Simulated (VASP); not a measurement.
The cell holds one Pd (fcc) (111) slab, with vacuum along c, ions free to move until forces fall under 0.03 eV/Å, no reconstruction beyond this cell, dipole correction on.

Data:

```
Pd
1.0
    2.78821     0.00000     0.00000
   -1.39410     2.41466     0.00000
    0.00000     0.00000    31.14078
Pd
7
Direct
  0.00000   0.00000   0.28058
  0.66667   0.33333   0.35396
  0.33333   0.66667   0.42689
  0.00000   0.00000   0.50000
  0.66667   0.33333   0.57311
  0.33333   0.66667   0.64604
  0.00000   0.00000   0.71942
```

Calculation: PBE GGA, VASP's PBE PAW potentials (set 64) (plane waves; VASP). Run with 400 eV cut-off, 11×11×1 Γ-centred mesh, first-order Methfessel-Paxton smearing of 0.10 eV, potentials Pd.

Slab and bulk use different k-meshes, so the surface energy is good to a few per cent at best.

Problem. Predict its surface energy, work function, band gap (on the k-mesh).

Solution. 
```
Property                                                    Result
------------------------  ----------------------------------------
surface energy                                           88 meV/Å²
work function                                              5.25 eV
band gap (on the k-mesh)  none (metal, semimetal or under 0.01 eV)
```

Measured: work function 5.67 eV (computed value off by -0.42 eV), as given by Abhirup Patra et al., Proceedings of the National Academy of Sciences (2017), arXiv:1702.08515.

The cell is a thin slab with vacuum, built from Pd (fcc): (111) face.
